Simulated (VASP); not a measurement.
# MgRh (Cmmm) in VASP: a series of runs

MgRh is run at these levels: PBEsol; tasks: single point.

Everything below comes from runs of VASP 6.6.1. Logs are shortened: lines on timing, memory, paths and dates and some standing lists are left out, and cuts for length are marked.

### Step 1. The cell of the first run

Symmetry: Cmmm, No. 65, orthorhombic system. The conventional cell has a = 4.301 Å, b = 4.465 Å, c = 3.099 Å, α = 90.00°, β = 90.00°, γ = 90.00°. Within 3.5 Å of Mg (site symmetry mmm) lie 8 Rh at 2.65 to 2.72 Å and 6 Mg at 3.10 Å. Within 3.5 Å of Rh (site symmetry mmm) lie 8 Mg at 2.65 to 2.72 Å and 6 Rh at 3.10 Å.

### Step 2. Single point, PBEsol (strain +0.0375 x Voigt [0, 0, 0, 0, 1, 0])

Input file INCAR:

```
PREC     = Accurate       # precision mode
ENCUT    = 520            # plane-wave cutoff, eV
EDIFF    = 1E-6           # SCF threshold, eV
ISMEAR   = 0              # smearing method
SIGMA    = 0.15           # smearing width, eV
LREAL    = False          # projectors in reciprocal space
LASPH    = True           # aspherical terms in the spheres
NELM     = 60             # most SCF steps
ALGO     = Fast           # electronic algorithm
ISIF     = 2              # what is computed and relaxed
LWAVE    = False          # write WAVECAR
LCHARG   = False          # write CHGCAR
GGA      = PS             # functional
NBANDS   = 16             # bands
```

Input file KPOINTS:

```
Automatic mesh
0
Gamma
  16 16 16
```

Input file POSCAR:

```
MgRh
1.0
    3.0992000000      0.0000000000      0.0581100000
    0.0000000000      3.0992000000      0.0000000000
    0.0581100000      0.0000000000      3.0992000000
Mg Rh
1 1
Direct
    0.0000000000      0.0000000000      0.0000000000
    0.5000000000      0.5000000000      0.5000000000
```

Potentials or basis: VASP PAW PBE potentials, release 64 (Mg, Rh_pv).

Command:

```console
$ cat potpaw_PBE.64/Mg/POTCAR potpaw_PBE.64/Rh_pv/POTCAR > POTCAR
$ mpirun -np 1 vasp_std > vasp.out
```

OUTCAR:

```text
PREC = Accurate
   ENCUT = 520
   EDIFF = 1E-6
   ISMEAR = 0
   LREAL = False
   LASPH = True
   NELM = 60
   ISIF = 2
   GGA = PS

 ion  position               nearest neighbor table
   1  0.000  0.000  0.000-   2 2.65   2 2.65   2 2.65   2 2.65   2 2.72   2 2.72   2 2.72   2 2.72

   2  0.500  0.500  0.500-   1 2.65   1 2.65   1 2.65   1 2.65   1 2.72   1 2.72   1 2.72   1 2.72

  LATTYP: Found a base centered orthorhombic cell.
 ALAT       =     4.3007507224
 B/A-ratio  =     1.0382165605
 C/A-ratio  =     0.7206183757

  Lattice vectors:

 A1 = (  -3.0992000000,   0.0000000000,  -0.0581100000)
 A2 = (   0.0581100000,   0.0000000000,   3.0992000000)
 A3 = (   0.0000000000,   3.0992000000,   0.0000000000)

Analysis of symmetry for initial positions (statically):
=====================================================================
 Subroutine PRICEL returns:
 Original cell was already a primitive cell.

 Routine SETGRP: Setting up the symmetry group for a
 base centered orthorhombic supercell.

 Subroutine GETGRP returns: Found  8 space group operations
 (whereof  8 operations were pure point group operations)
 out of a pool of  8 trial point group operations.

The static configuration has the point symmetry D_2h.

Analysis of symmetry for dynamics (positions and initial velocities):
=====================================================================
 Subroutine PRICEL returns:
 Original cell was already a primitive cell.

 Routine SETGRP: Setting up the symmetry group for a
 base centered orthorhombic supercell.

 Subroutine GETGRP returns: Found  8 space group operations
 (whereof  8 operations were pure point group operations)
 out of a pool of  8 trial point group operations.

The dynamic configuration has the point symmetry D_2h.

 Subroutine INISYM returns: Found  8 space group operations
 (whereof  8 operations are pure point group operations),
 and found     1 'primitive' translations

----------------------------------------------------------------------------------------

                                     Primitive cell

  volume of cell :      29.7575

  direct lattice vectors                    reciprocal lattice vectors
     3.099200000  0.000000000  0.058110000     0.322777390  0.000000000 -0.006052076
     0.000000000  3.099200000  0.000000000     0.000000000  0.322663913  0.000000000
     0.058110000  0.000000000  3.099200000    -0.006052076  0.000000000  0.322777390

  length of vectors
     3.099744733  3.099200000  3.099744733     0.322834123  0.322663913  0.322834123

  position of ions in fractional coordinates (direct lattice)
     0.000000000  0.000000000  0.000000000
     0.500000000  0.500000000  0.500000000

  ion indices of the primitive-cell ions
   primitive index   ion index
                 1           1
                 2           2

----------------------------------------------------------------------------------------

 KPOINTS: Automatic mesh

Automatic generation of k-mesh.
 Grid dimensions read from file:
 generate k-points for:   16   16   16

 Generating k-lattice:

  Cartesian coordinates                     Fractional coordinates (reciprocal lattice)
     0.020173587  0.000000000 -0.000378255     0.062500000  0.000000000 -0.000000000
     0.000000000  0.020166495  0.000000000     0.000000000  0.062500000  0.000000000
    -0.000378255  0.000000000  0.020173587    -0.000000000  0.000000000  0.062500000

  Length of vectors
     0.020177133  0.020166495  0.020177133

  Shift w.r.t. Gamma in fractional coordinates (k-lattice)
     0.000000000  0.000000000  0.000000000

 Subroutine IBZKPT returns following result:
 ===========================================

 Found    657 irreducible k-points:

 Following reciprocal coordinates:
            Coordinates               Weight
  0.000000  0.000000  0.000000      1.000000
  0.062500  0.000000  0.000000      4.000000
  0.125000  0.000000  0.000000      4.000000
  0.187500  0.000000  0.000000      4.000000
  0.250000  0.000000  0.000000      4.000000
  0.312500  0.000000  0.000000      4.000000
[... 16 lines left out ...]
  0.250000  0.125000  0.000000      8.000000
  0.312500  0.125000  0.000000      8.000000
 [... further k-points ...]
   k-points           NKPTS =    657   k-points in BZ     NKDIM =    657   number of bands    NBANDS=     16
   number of dos      NEDOS =    301   number of ions     NIONS =      2
   total plane-waves  NPLWV =  13824
   dimension x,y,z NGX =    24 NGY =   24 NGZ =   24
   dimension x,y,z NGXF=    48 NGYF=   48 NGZF=   48
   ions per type =               1   1
   NGX,Y,Z   is equivalent  to a cutoff of  12.87, 12.87, 12.87 a.u.
   NGXF,Y,Z  is equivalent  to a cutoff of  25.74, 25.75, 25.74 a.u.
 SYSTEM =  unknown system
   PREC   = accura    normal or accurate (medium, high low for compatibility)
   ISTART =      0    job   : 0-new  1-cont  2-samecut
   ICHARG =      2    charge: 1-file 2-atom 10-const
   ISPIN  =      1    spin polarized calculation?
   LNONCOLLINEAR =      F non collinear calculations
   LSORBIT =      F    spin-orbit coupling
   LASPH  =      T    aspherical Exc in radial PAW
   ENCUT  =  520.0 eV  38.22 Ry    6.18 a.u.   5.76  5.76  5.76*2*pi/ulx,y,z
   NELM   =     60;   NELMIN=  2; NELMDL= -5     # of ELM steps
   EDIFF  = 0.1E-05   stopping-criterion for ELM
   LREAL  =      F    real-space projection
   EDIFFG = 0.1E-04   stopping-criterion for IOM
   NSW    =      0    number of steps for IOM
   IBRION =     -1    ionic relax: 0-MD 1-quasi-New 2-CG
   NFREE  =      0    steps in history (QN), initial steepest desc. (CG)
   ISIF   =      2    stress and relaxation
   ISYM   =      2    0-nonsym 1-usesym 2-fastsym
   POTIM  = 0.5000    time-step for ionic-motion
   TEBEG  =    0.0;   TEEND  =   0.0 temperature during run
   PSTRESS=    0.0 pullay stress
   NELECT =      17.0000    total number of electrons
   NUPDOWN=      -1.0000    fix difference up-down
   EMIN   =  10.00;   EMAX   =-10.00  energy-range for DOS
   EFERMI =   0.00;   METHOD = LEGACY
   ISMEAR =     0;   SIGMA  =   0.15  broadening in eV -4-tet -1-fermi 0-gaus
   EFERMI_NEDOS =   21; number of points for ismear=-14 and -15
   IALGO  =     68    algorithm
   IMIX   =      4    mixing-type and parameters
     AMIX     =   0.40;   BMIX     =  1.00
     AMIX_MAG =   1.60;   BMIX_MAG =  1.00
  volume/ion in A,a.u.               =      14.88       100.41
  Fermi-wavevector in a.u.,A,eV,Ry     =   1.358394  2.566993 25.105938  1.845234
  Thomas-Fermi vector in A             =   2.485231
   LORBIT       =      0    0 simple, 1 ext, 2 COOP (PROOUT), +10 PAW based schemes
   GGA     = PS    functional components
   LHFCALC =     F    Hartree Fock is set to
   AEXX    =    0.0000 exact exchange contribution
   IVDW    =     0    specifies the selected vdW correction
   LEPSILON=     F    determine dielectric tensor
   LRPA    =     F    only Hartree local field effects (RPA)
 non-spin polarized calculation
 RMM-DIIS sequential band-by-band and
 Gauss-broadening in eV      SIGMA  =   0.15
  energy-cutoff  :      520.00
  volume of cell :       29.76
 maximum number of plane-waves:       820
   NGX = 11   NGY = 11   NGZ = 11

 number of electron      17.0000009 magnetization

 Free energy of the ion-electron system (eV)
  ---------------------------------------------------
  ext. energy  EPLUGINS =         0.00000000
  ---------------------------------------------------
  free energy    TOTEN  =       -10.62601018 eV

  energy without entropy =      -10.61038846  energy(sigma->0) =      -10.61819932

 E-fermi :   6.6009     XC(G=0): -11.8149

 val. band max:        6.6006694884   @ k =   0.5000   0.2500   0.0625
 cond. band min:       6.6037396869   @ k =   0.4375   0.3750   0.4375
 fundamental gap:      0.0030701985
 Fermi energy:         6.6009255242

 k-point     1 :       0.0000    0.0000    0.0000
  band No.  band energies     occupation
      1     -38.5186      2.00000
      2     -38.5093      2.00000
      3     -38.4981      2.00000
      4      -0.4037      2.00000
      5       3.6963      2.00000
      6       3.7058      2.00000
[... 8 lines left out ...]
     15      23.3771      0.00000
     16      26.5295      0.00000

 k-point     2 :       0.0625    0.0000    0.0000
  band No.  band energies     occupation
      1     -38.5204      2.00000
      2     -38.5090      2.00000
      3     -38.4996      2.00000
      4      -0.3342      2.00000
      5       3.7152      2.00000
      6       3.7364      2.00000
[... 8 lines left out ...]
     15      23.5996      0.00000
     16      26.3458      0.00000

 k-point     3 :       0.1250    0.0000    0.0000
  band No.  band energies     occupation
      1     -38.5271      2.00000
      2     -38.5083      2.00000
      3     -38.5022      2.00000
      4      -0.1288      2.00000
      5       3.7659      2.00000
      6       3.8267      2.00000
[... 8 lines left out ...]
     15      24.2750      0.00000
     16      25.8649      0.00000

 k-point     4 :       0.1875    0.0000    0.0000
  band No.  band energies     occupation
      1     -38.5399      2.00000
      2     -38.5071      2.00000
      3     -38.5033      2.00000
      4       0.2033      2.00000
      5       3.8426      2.00000
      6       3.9580      2.00000
[... 8 lines left out ...]
     15      24.9664      0.00000
     16      25.2969      0.00000

 k-point     5 :       0.2500    0.0000    0.0000
  band No.  band energies     occupation
      1     -38.5566      2.00000
      2     -38.5057      2.00000
      3     -38.5031      2.00000
      4       0.6453      2.00000
      5       3.9356      2.00000
      6       4.0979      2.00000
[... 8 lines left out ...]
     15      24.1991      0.00000
     16      24.3769      0.00000

 k-point     6 :       0.3125    0.0000    0.0000
  band No.  band energies     occupation
      1     -38.5737      2.00000
      2     -38.5044      2.00000
      3     -38.5022      2.00000
      4       1.1699      2.00000
      5       4.0316      2.00000
      6       4.1987      2.00000
[... 8 lines left out ...]
     15      23.3246      0.00000
     16      23.4671      0.00000
[... 267 lines left out ...]
 k-point    21 :       0.1250    0.1250    0.0000
  band No.  band energies     occupation
      1     -38.5260      2.00000
      2     -38.5218      2.00000
      3     -38.5011      2.00000
      4       0.1417      2.00000
      5       3.8586      2.00000
      6       3.9313      2.00000
[... 8 lines left out ...]
     15      24.5605      0.00000
     16      25.2152      0.00000

 k-point    22 :       0.1875    0.1250    0.0000
  band No.  band energies     occupation
      1     -38.5388      2.00000
      2     -38.5206      2.00000
      3     -38.5022      2.00000
      4       0.4680      2.00000
      5       3.9335      2.00000
      6       4.0695      2.00000
[... 8 lines left out ...]
     15      23.8520      0.00000
     16      25.1258      0.00000

 k-point    23 :       0.2500    0.1250    0.0000
  band No.  band energies     occupation
      1     -38.5553      2.00000
      2     -38.5192      2.00000
      3     -38.5020      2.00000
      4       0.9011      2.00000
      5       4.0176      2.00000
      6       4.2133      2.00000
[... 8 lines left out ...]
     15      22.9931      0.00000
     16      24.2723      0.00000

 k-point    24 :       0.3125    0.1250    0.0000
  band No.  band energies     occupation
      1     -38.5724      2.00000
      2     -38.5177      2.00000
      3     -38.5011      2.00000
      4       1.4141      2.00000
      5       4.0889      2.00000
      6       4.2945      2.00000
[... 8 lines left out ...]
     15      22.4817      0.00000
     16      23.4062      0.00000

 [... further k-points ...]

------------------------ aborting loop because EDIFF is reached ----------------------------------------

  FORCE on cell =-STRESS in cart. coord.  units (eV):
  Direction    XX          YY          ZZ          XY          YZ          ZX
  --------------------------------------------------------------------------------------
  -------------------------------------------------------------------------------------
  Total       -0.3188049     -0.2982495     -0.3188049      0.0000000      0.0000000     -0.5485588
  in kB      -17.1648270    -16.0581013    -17.1648270      0.0000000      0.0000000    -29.5350479
  external PRESSURE =     -16.7959184 kB  Pullay stress =       0.0000000 kB

 VOLUME and BASIS-vectors are now :
 -----------------------------------------------------------------------------
  energy-cutoff  :      520.00
  volume of cell :       29.76
      direct lattice vectors                 reciprocal lattice vectors
     3.099200000  0.000000000  0.058110000     0.322777390  0.000000000 -0.006052076
     0.000000000  3.099200000  0.000000000     0.000000000  0.322663913  0.000000000
     0.058110000  0.000000000  3.099200000    -0.006052076  0.000000000  0.322777390

 POSITION                                       TOTAL-FORCE (eV/Angst)
 -----------------------------------------------------------------------------------
      0.00000      0.00000      0.00000         0.000000      0.000000      0.000000
      1.57866      1.54960      1.57866        -0.000000      0.000000      0.000000
 -----------------------------------------------------------------------------------
    total drift:                                0.000000     -0.000000     -0.000000

  FREE ENERGIE OF THE ION-ELECTRON SYSTEM (eV)
  ---------------------------------------------------
  free  energy   TOTEN  =       -10.6260101836 eV

  energy  without entropy=      -10.6103884636  energy(sigma->0) =      -10.61819932
```

Wall time 71 s (1 thread of Intel Xeon 6975P-C (Granite Rapids), shared host); peak memory 0.41 GiB.

Results:

```
Free energy            : -10.6260 eV
Pressure               : -1.7 GPa
Band gap on the k mesh : zero (an odd number of electrons rules out a gap without spin polarisation)
```

Caveat: the cell differs from its parent crystal (strain +0.0375 x Voigt [0, 0, 0, 0, 1, 0]); the PAW data sets were made with another functional, which shifts forces and pressure a little.

(Part 1 of 2 ends here.)
